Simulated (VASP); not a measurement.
# MgPd (P4mm) in VASP: further runs

MgPd is run at these levels: r2SCAN; tasks: single point.

Everything below comes from runs of VASP 6.6.1. Logs are shortened: lines on timing, memory, paths and dates and some standing lists are left out, and cuts for length are marked.

## (1) The cell of the first run

Symmetry: P4mm, No. 99, tetragonal system. Conventional cell: a = 3.160 Å, b = 3.160 Å, c = 3.160 Å, α = 90.00°, β = 90.00°, γ = 90.00°. Within 3.4 Å of Mg (site symmetry 4mm) lie 8 Pd at 2.57 to 2.93 Å and 6 Mg at 3.16 Å. Pd (site symmetry 4mm) has 8 Mg at 2.57 to 2.93 Å and 6 Pd at 3.16 Å within 3.4 Å.

## (2) Single point, r2SCAN (all Mg atoms moved +0.312 Å, as atom 1 along Cartesian [1 0 0])

Input file POSCAR:

```
MgPd
1.0
    3.1600000000      0.0000000000      0.0000000000
    0.0000000000      3.1600000000      0.0000000000
    0.0000000000      0.0000000000      3.1600000000
Mg Pd
1 1
Direct
    0.0988924051      0.0000000000      0.0000000000
    0.5000000000      0.5000000000      0.5000000000
```

Input file INCAR.step1:

```
  PREC = Accurate
  ENCUT = 520
  ISMEAR = 0
  SIGMA = 0.15
  LREAL = F
  LASPH = T
  NELM = 80
  NBANDS = 13
  GGA = PE
  ALGO = Normal
  EDIFF = 1E-4
  LWAVE = T
  LCHARG = F
```

Input file INCAR.step2:

```
  PREC = Accurate
  ENCUT = 520
  EDIFF = 1E-7
  ISMEAR = 0
  SIGMA = 0.15
  LREAL = F
  LASPH = T
  NELM = 80
  ALGO = Normal
  ISIF = 2
  LWAVE = F
  LCHARG = F
  METAGGA = R2SCAN
  LMIXTAU = T
  NBANDS = 13
  ISTART = 1
```

Input file KPOINTS:

```
Automatic mesh
0
Gamma
  16 16 16
```

Potentials or basis: VASP PAW PBE potentials, release 64 (Mg, Pd).

Launch:

```console
$ cat potpaw_PBE.64/Mg/POTCAR potpaw_PBE.64/Pd/POTCAR > POTCAR
$ cp INCAR.step1 INCAR
$ mpirun -np 1 vasp_std > vasp.out
$ cp INCAR.step2 INCAR
$ mpirun -np 1 vasp_std > vasp.out
```

OUTCAR:

```text
PREC = Accurate
   ENCUT = 520
   EDIFF = 1E-7
   ISMEAR = 0
   LREAL = F
   LASPH = T
   NELM = 80
   ISIF = 2
   METAGGA = R2SCAN
   ISTART = 1

 ion  position               nearest neighbor table
   1  0.099  0.000  0.000-   2 2.57   2 2.57   2 2.57   2 2.57   2 2.93   2 2.93   2 2.93   2 2.93

   2  0.500  0.500  0.500-   1 2.57   1 2.57   1 2.57   1 2.57   1 2.93   1 2.93   1 2.93   1 2.93

  LATTYP: Found a simple cubic cell.
 ALAT       =     3.1600000000

  Lattice vectors:

 A1 = (   3.1600000000,   0.0000000000,   0.0000000000)
 A2 = (   0.0000000000,   3.1600000000,   0.0000000000)
 A3 = (   0.0000000000,   0.0000000000,   3.1600000000)

Analysis of symmetry for initial positions (statically):
=====================================================================
 Subroutine PRICEL returns:
 Original cell was already a primitive cell.

 Routine SETGRP: Setting up the symmetry group for a
 simple cubic supercell.

 Subroutine GETGRP returns: Found  8 space group operations
 (whereof  8 operations were pure point group operations)
 out of a pool of 48 trial point group operations.

The static configuration has the point symmetry C_4v.

Analysis of symmetry for dynamics (positions and initial velocities):
=====================================================================
 Subroutine PRICEL returns:
 Original cell was already a primitive cell.

 Routine SETGRP: Setting up the symmetry group for a
 simple cubic supercell.

 Subroutine GETGRP returns: Found  8 space group operations
 (whereof  8 operations were pure point group operations)
 out of a pool of 48 trial point group operations.

The dynamic configuration has the point symmetry C_4v.

 Subroutine INISYM returns: Found  8 space group operations
 (whereof  8 operations are pure point group operations),
 and found     1 'primitive' translations

----------------------------------------------------------------------------------------

                                     Primitive cell

  volume of cell :      31.5545

  direct lattice vectors                    reciprocal lattice vectors
     3.160000000  0.000000000  0.000000000     0.316455696  0.000000000  0.000000000
     0.000000000  3.160000000  0.000000000     0.000000000  0.316455696  0.000000000
     0.000000000  0.000000000  3.160000000     0.000000000  0.000000000  0.316455696

  length of vectors
     3.160000000  3.160000000  3.160000000     0.316455696  0.316455696  0.316455696

  position of ions in fractional coordinates (direct lattice)
     0.098892405  0.000000000  0.000000000
     0.500000000  0.500000000  0.500000000

  ion indices of the primitive-cell ions
   primitive index   ion index
                 1           1
                 2           2

----------------------------------------------------------------------------------------

 KPOINTS: Automatic mesh

Automatic generation of k-mesh.
 Grid dimensions read from file:
 generate k-points for:   16   16   16

 Generating k-lattice:

  Cartesian coordinates                     Fractional coordinates (reciprocal lattice)
     0.019778481  0.000000000  0.000000000     0.062500000  0.000000000  0.000000000
     0.000000000  0.019778481  0.000000000     0.000000000  0.062500000  0.000000000
     0.000000000  0.000000000  0.019778481     0.000000000  0.000000000  0.062500000

  Length of vectors
     0.019778481  0.019778481  0.019778481

  Shift w.r.t. Gamma in fractional coordinates (k-lattice)
     0.000000000  0.000000000  0.000000000

 Subroutine IBZKPT returns following result:
 ===========================================

 Found    405 irreducible k-points:

 Following reciprocal coordinates:
            Coordinates               Weight
  0.000000  0.000000  0.000000      1.000000
  0.062500  0.000000  0.000000      2.000000
  0.000000  0.062500  0.000000      4.000000
  0.125000  0.000000  0.000000      2.000000
  0.000000  0.125000  0.000000      4.000000
  0.187500  0.000000  0.000000      2.000000
[... 16 lines left out ...]
  0.187500  0.062500  0.000000      8.000000
  0.000000  0.187500  0.062500      8.000000
 [... further k-points ...]
   k-points           NKPTS =    405   k-points in BZ     NKDIM =    405   number of bands    NBANDS=     13
   number of dos      NEDOS =    301   number of ions     NIONS =      2
   total plane-waves  NPLWV =  13824
   dimension x,y,z NGX =    24 NGY =   24 NGZ =   24
   dimension x,y,z NGXF=    48 NGYF=   48 NGZF=   48
   ions per type =               1   1
   NGX,Y,Z   is equivalent  to a cutoff of  12.63, 12.63, 12.63 a.u.
   NGXF,Y,Z  is equivalent  to a cutoff of  25.25, 25.25, 25.25 a.u.
 SYSTEM =  unknown system
   PREC   = accura    normal or accurate (medium, high low for compatibility)
   ISTART =      1    job   : 0-new  1-cont  2-samecut
   ICHARG =      0    charge: 1-file 2-atom 10-const
   ISPIN  =      1    spin polarized calculation?
   LNONCOLLINEAR =      F non collinear calculations
   LSORBIT =      F    spin-orbit coupling
   LASPH  =      T    aspherical Exc in radial PAW
   ENCUT  =  520.0 eV  38.22 Ry    6.18 a.u.   5.88  5.88  5.88*2*pi/ulx,y,z
   NELM   =     80;   NELMIN=  2; NELMDL=  0     # of ELM steps
   EDIFF  = 0.1E-06   stopping-criterion for ELM
   LREAL  =      F    real-space projection
   EDIFFG = 0.1E-05   stopping-criterion for IOM
   NSW    =      0    number of steps for IOM
   IBRION =     -1    ionic relax: 0-MD 1-quasi-New 2-CG
   NFREE  =      0    steps in history (QN), initial steepest desc. (CG)
   ISIF   =      2    stress and relaxation
   ISYM   =      2    0-nonsym 1-usesym 2-fastsym
   POTIM  = 0.5000    time-step for ionic-motion
   TEBEG  =    0.0;   TEEND  =   0.0 temperature during run
   PSTRESS=    0.0 pullay stress
   NELECT =      12.0000    total number of electrons
   NUPDOWN=      -1.0000    fix difference up-down
   EMIN   =  10.00;   EMAX   =-10.00  energy-range for DOS
   EFERMI =   0.00;   METHOD = LEGACY
   ISMEAR =     0;   SIGMA  =   0.15  broadening in eV -4-tet -1-fermi 0-gaus
   EFERMI_NEDOS =   21; number of points for ismear=-14 and -15
   IALGO  =     38    algorithm
   IMIX   =      4    mixing-type and parameters
     AMIX     =   0.40;   BMIX     =  1.00
     AMIX_MAG =   1.60;   BMIX_MAG =  1.00
  volume/ion in A,a.u.               =      15.78       106.47
  Fermi-wavevector in a.u.,A,eV,Ry     =   1.186082  2.241371 19.140557  1.406791
  Thomas-Fermi vector in A             =   2.322263
   LORBIT       =      0    0 simple, 1 ext, 2 COOP (PROOUT), +10 PAW based schemes
   METAGGA = R2SCAN    functional components
   LHFCALC =     F    Hartree Fock is set to
   AEXX    =    0.0000 exact exchange contribution
   IVDW    =     0    specifies the selected vdW correction
   LEPSILON=     F    determine dielectric tensor
   LRPA    =     F    only Hartree local field effects (RPA)
 non-spin polarized calculation
 Gauss-broadening in eV      SIGMA  =   0.15
  energy-cutoff  :      520.00
  volume of cell :       31.55
 maximum number of plane-waves:       876
 NGX is ok and might be reduce to    24
   NGX = 11   NGY = 11   NGZ = 11

 number of electron      12.0000002 magnetization

 Free energy of the ion-electron system (eV)
  ---------------------------------------------------
  ext. energy  EPLUGINS =         0.00000000
  ---------------------------------------------------
  free energy    TOTEN  =       -28.36085498 eV

  energy without entropy =      -28.35287155  energy(sigma->0) =      -28.35686327

 E-fermi :   6.7403     XC(G=0): -12.0354

 val. band max:        6.7399607463   @ k =   0.4375   0.0625   0.0000
 cond. band min:       6.7436491550   @ k =   0.0625   0.4375   0.1250
 fundamental gap:      0.0036884087
 Fermi energy:         6.7402582883

 k-point     1 :       0.0000    0.0000    0.0000
  band No.  band energies     occupation
      1      -1.2656      2.00000
      2       2.3553      2.00000
      3       2.4459      2.00000
      4       4.4002      2.00000
      5       4.4920      2.00000
      6       4.4920      2.00000
      7      14.1086      0.00000
      8      14.2774      0.00000
      9      14.2774      0.00000
     10      17.0735      0.00000
     11      17.3297      0.00000
     12      21.8392      0.00000
     13      26.4057      0.00000

 k-point     2 :       0.0625    0.0000    0.0000
  band No.  band energies     occupation
      1      -1.1983      2.00000
      2       2.3689      2.00000
      3       2.4748      2.00000
      4       4.4039      2.00000
      5       4.4580      2.00000
      6       4.4580      2.00000
      7      13.5031      0.00000
      8      14.3697      0.00000
      9      14.3697      0.00000
     10      17.0286      0.00000
     11      17.8302      0.00000
     12      22.0569      0.00000
     13      26.1756      0.00000

 k-point     3 :       0.0000    0.0625    0.0000
  band No.  band energies     occupation
      1      -1.1969      2.00000
      2       2.3802      2.00000
      3       2.4637      2.00000
      4       4.3656      2.00000
      5       4.4576      2.00000
      6       4.4952      2.00000
      7      13.5138      0.00000
      8      14.3429      0.00000
      9      14.3717      0.00000
     10      17.2160      0.00000
     11      17.6327      0.00000
     12      22.0803      0.00000
     13      26.0851      0.00000

 k-point     4 :       0.1250    0.0000    0.0000
  band No.  band energies     occupation
      1      -0.9993      2.00000
      2       2.4077      2.00000
      3       2.5581      2.00000
      4       4.3634      2.00000
      5       4.3634      2.00000
      6       4.4143      2.00000
      7      12.2856      0.00000
      8      14.6379      0.00000
      9      14.6379      0.00000
     10      16.8992      0.00000
     11      18.6880      0.00000
     12      22.7483      0.00000
     13      25.5417      0.00000

 k-point     5 :       0.0000    0.1250    0.0000
  band No.  band energies     occupation
      1      -0.9934      2.00000
      2       2.4434      2.00000
      3       2.5231      2.00000
      4       4.2694      2.00000
      5       4.3620      2.00000
      6       4.5041      2.00000
      7      12.2853      0.00000
      8      14.6032      0.00000
      9      14.6458      0.00000
     10      17.1061      0.00000
     11      18.4287      0.00000
     12      22.8196      0.00000
     13      25.4336      0.00000
[... 257 lines left out ...]
 k-point    22 :       0.0625    0.0000    0.1250
  band No.  band energies     occupation
      1      -0.9270      2.00000
      2       2.4576      2.00000
      3       2.5524      2.00000
      4       4.2730      2.00000
      5       4.3251      2.00000
      6       4.4707      2.00000
      7      12.3275      0.00000
      8      13.9878      0.00000
      9      14.7392      0.00000
     10      17.4004      0.00000
     11      18.7090      0.00000
     12      22.9331      0.00000
     13      24.9799      0.00000

 k-point    23 :       0.1875    0.0625    0.0000
  band No.  band energies     occupation
      1      -0.6108      2.00000
      2       2.4913      2.00000
      3       2.7047      2.00000
      4       4.1887      2.00000
      5       4.2302      2.00000
      6       4.3966      2.00000
      7      11.0101      0.00000
      8      14.3421      0.00000
      9      15.1557      0.00000
     10      17.1080      0.00000
     11      19.6746      0.00000
     12      23.5777      0.00000
     13      24.4479      0.00000

 k-point    24 :       0.0000    0.1875    0.0625
  band No.  band energies     occupation
      1      -0.5972      2.00000
      2       2.5487      2.00000
      3       2.6491      2.00000
      4       4.0918      2.00000
      5       4.2284      2.00000
      6       4.4844      2.00000
      7      11.0065      0.00000
      8      14.2101      0.00000
      9      15.3344      0.00000
     10      17.2087      0.00000
     11      19.4101      0.00000
     12      23.8100      0.00000
     13      24.3039      0.00000

 [... further k-points ...]

------------------------ aborting loop because EDIFF is reached ----------------------------------------

  FORCE on cell =-STRESS in cart. coord.  units (eV):
  Direction    XX          YY          ZZ          XY          YZ          ZX
  --------------------------------------------------------------------------------------
  -------------------------------------------------------------------------------------
  Total        0.0098929      0.7288128      0.7288128      0.0000000      0.0000000      0.0000000
  in kB        0.5023127     37.0054204     37.0054204      0.0000000      0.0000000      0.0000000
  external PRESSURE =      24.8377178 kB  Pullay stress =       0.0000000 kB

 VOLUME and BASIS-vectors are now :
 -----------------------------------------------------------------------------
  energy-cutoff  :      520.00
  volume of cell :       31.55
      direct lattice vectors                 reciprocal lattice vectors
     3.160000000  0.000000000  0.000000000     0.316455696  0.000000000  0.000000000
     0.000000000  3.160000000  0.000000000     0.000000000  0.316455696  0.000000000
     0.000000000  0.000000000  3.160000000     0.000000000  0.000000000  0.316455696

 POSITION                                       TOTAL-FORCE (eV/Angst)
 -----------------------------------------------------------------------------------
      0.31250      0.00000      0.00000        -1.307715     -0.000000      0.000000
      1.58000      1.58000      1.58000         1.307715      0.000000     -0.000000
 -----------------------------------------------------------------------------------
    total drift:                               -0.000243     -0.000000     -0.000000

  FREE ENERGIE OF THE ION-ELECTRON SYSTEM (eV)
  ---------------------------------------------------
  free  energy   TOTEN  =       -28.3608549789 eV

  energy  without entropy=      -28.3528715526  energy(sigma->0) =      -28.35686327
```

Run time: 3.5 min. Hardware: 1 thread of AMD EPYC 9R45 (Zen 5), shared host; peak memory 0.27 GiB.

What came out:

```
Free energy            : -28.3609 eV
Pressure               : 2.5 GPa
Largest force          : 1.308 eV/Å
Band gap on the k mesh : zero (bands 6 and 7 overlap by 3.85 eV)
```

Forces on the atoms (eV/Å):
```
Mg  -1.308  0.000  0.000
Pd   1.308  0.000  0.000
```

Levels at points of the mesh, in eV from the Fermi level:
```csv
k point,band 3,band 4,band 5,band 6,band 7,band 8,band 9,band 10
"(0.00, 0.00, 0.00)",-4.29,-2.34,-2.25,-2.25,7.37,7.54,7.54,10.33
"(0.50, 0.00, 0.00)",-3.50,-3.03,-3.03,-2.24,-0.29,9.08,10.92,10.92
"(0.00, 0.50, 0.00)",-3.58,-3.14,-3.01,-2.17,-0.39,9.08,11.05,11.31
"(0.50, 0.50, 0.00)",-3.02,-2.92,-1.49,-0.30,-0.22,2.82,5.47,14.29
"(0.00, 0.50, 0.50)",-2.94,-2.94,-1.51,-0.28,-0.28,2.72,5.46,14.09
"(0.50, 0.50, 0.50)",-4.49,-1.47,-1.43,3.46,3.46,3.67,6.20,7.49
```

Caveat: the cell differs from its parent crystal (all Mg atoms moved +0.312 Å, as atom 1 along Cartesian [1 0 0]); the PAW data sets were made with another functional, which shifts forces and pressure a little.

## (3) Single point, r2SCAN (all Mg atoms moved +0.188 Å, as atom 1 along Cartesian [1 0 0])

POSCAR: that of step 2 with these lines changed.

```diff
@@ -8,3 +8,3 @@
 Direct
-    0.0988924051      0.0000000000      0.0000000000
+    0.0593354430      0.0000000000      0.0000000000
     0.5000000000      0.5000000000      0.5000000000
```

Input file INCAR.step1:

```
PREC = Accurate
ENCUT = 520
ISMEAR = 0
SIGMA = 0.15
LREAL = F
LASPH = T
NELM = 100
NBANDS = 13
GGA = PE
ALGO = Normal
EDIFF = 1E-4
LWAVE = T
LCHARG = F
```

Input file INCAR.step2:

```
PREC = Accurate
ENCUT = 520
EDIFF = 1E-7
ISMEAR = 0
SIGMA = 0.15
LREAL = F
LASPH = T
NELM = 100
ALGO = Normal
ISIF = 2
LWAVE = F
LCHARG = T
METAGGA = R2SCAN
LMIXTAU = T
LELF = T
LVHAR = T
NBANDS = 13
ISTART = 1
```

Input file KPOINTS:

```
regular mesh
0
Gamma
  16 16 16
```

Potentials or basis: VASP PAW PBE potentials, release 64 (Mg, Pd).

Launch:

```console
$ cat potpaw_PBE.64/Mg/POTCAR potpaw_PBE.64/Pd/POTCAR > POTCAR
$ cp INCAR.step1 INCAR
$ mpirun -np 1 vasp_std > vasp.out
$ cp INCAR.step2 INCAR
$ mpirun -np 1 vasp_std > vasp.out
```

It took 3.9 min on 1 thread of AMD EPYC 9R45 (Zen 5), shared host; peak memory 0.27 GiB.

It converged, with:

```yaml
Free_energy: -28.4924 eV
Pressure: 0.4 GPa
Largest_force: 0.793 eV/Å
Band_gap_on_the_k_mesh: zero (bands 6 and 7 overlap by 3.87 eV)
```

Forces in eV/Å, atoms in the order of the input:
```
Mg  -0.793  0.000  0.000
Pd   0.793  0.000  0.000
```

Stress tensor (GPa, compression positive):
```
-0.45  0.00  0.00
 0.00  0.82  0.00
 0.00  0.00  0.82
```

Levels at points of the mesh, in eV from the Fermi level:
```tsv
k point	band 3	band 4	band 5	band 6	band 7	band 8	band 9	band 10
(0.00, 0.00, 0.00)	-4.28	-2.27	-2.23	-2.23	7.45	7.52	7.52	10.25
(0.50, 0.00, 0.00)	-3.54	-3.03	-3.03	-2.17	-0.31	8.95	10.95	10.95
(0.00, 0.50, 0.00)	-3.57	-3.06	-3.02	-2.14	-0.35	8.95	11.00	11.09
(0.50, 0.50, 0.00)	-2.94	-2.91	-1.46	-0.32	-0.29	2.80	5.54	14.28
(0.00, 0.50, 0.50)	-2.91	-2.91	-1.47	-0.31	-0.31	2.77	5.54	14.46
(0.50, 0.50, 0.50)	-4.50	-1.43	-1.41	3.52	3.52	3.59	6.62	7.45
```

Caveat: the cell differs from its parent crystal (all Mg atoms moved +0.188 Å, as atom 1 along Cartesian [1 0 0]); the PAW data sets were made with another functional, which shifts forces and pressure a little.
